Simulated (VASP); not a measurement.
Ga2Cu: single point with PBE

Crystal: Ga2Cu.

```xyz
3
Lattice="2.7994 0.0000 0.0000 0.0000 2.7994 0.0000 0.0000 0.0000 5.8033" Properties=species:S:1:pos:R:3 pbc="T T T"
Ga    1.3997    1.3997    1.6500
Ga    1.3997    1.3997    4.1533
Cu    0.0000    0.0000    0.0000
```

The cell comes from a database or a generator and needn't be the stable form of this composition.

```yaml
Program: VASP 6.6.1
Task: single point
Functional: PBE
Potentials_or_basis: VASP PAW PBE potentials, release 64 (Ga_d, Cu)
Cutoff: 520 eV
k_mesh: 6 × 6 × 4
Occupations: gaussian, width 0.1 eV
Spin: no spin polarisation
Dipole_correction: no
Further_INCAR_settings: ALGO = Normal; EDIFF = 1e-07; NBANDS = 26
```

* Pressure: 4.4 GPa
* Largest force: 0.151 eV/Å
* Band gap on the k mesh: none (metal or under the smearing width)

Forces on the atoms (eV/Å):
```
Ga   0.000  0.000  0.151
Ga   0.000  0.000 -0.151
Cu   0.000  0.000  0.000
```

Stress tensor (GPa, compression positive):
```
5.09 0.00 0.00
0.00 5.09 0.00
0.00 0.00 2.90
```

Levels at points of the mesh, in eV from the Fermi level:
| k point | band 15 | band 16 | band 17 | band 18 | band 19 | band 20 | band 21 | band 22 |
| --- | --- | --- | --- | --- | --- | --- | --- | --- |
| (0.00, 0.00, 0.00) | -3.33 | -3.33 | -3.25 | -2.99 | 6.19 | 6.91 | 6.91 | 9.44 |
| (0.50, 0.00, 0.00) | -3.43 | -3.21 | -2.33 | -2.24 | -2.21 | -0.66 | 2.18 | 10.55 |
| (0.50, 0.50, 0.00) | -2.62 | -2.01 | -2.01 | -1.50 | 1.68 | 2.58 | 2.70 | 2.70 |
| (0.00, 0.00, 0.50) | -3.33 | -3.33 | -2.99 | -1.37 | 0.96 | 7.96 | 7.96 | 8.63 |
| (0.50, 0.00, 0.50) | -3.81 | -3.43 | -3.36 | -3.21 | -1.98 | 3.71 | 3.98 | 6.13 |
| (0.50, 0.50, 0.50) | -2.62 | -1.89 | -1.03 | -1.03 | 0.47 | 0.47 | 1.17 | 3.13 |

Wall time 26 s on 1 thread of Intel(R) Xeon(R) Platinum 8559C (Emerald Rapids) (shared host), peak memory 0.18 GiB.

Caveat: the k mesh is coarse (spacing up to 0.37 Å⁻¹), so the values aren't converged.
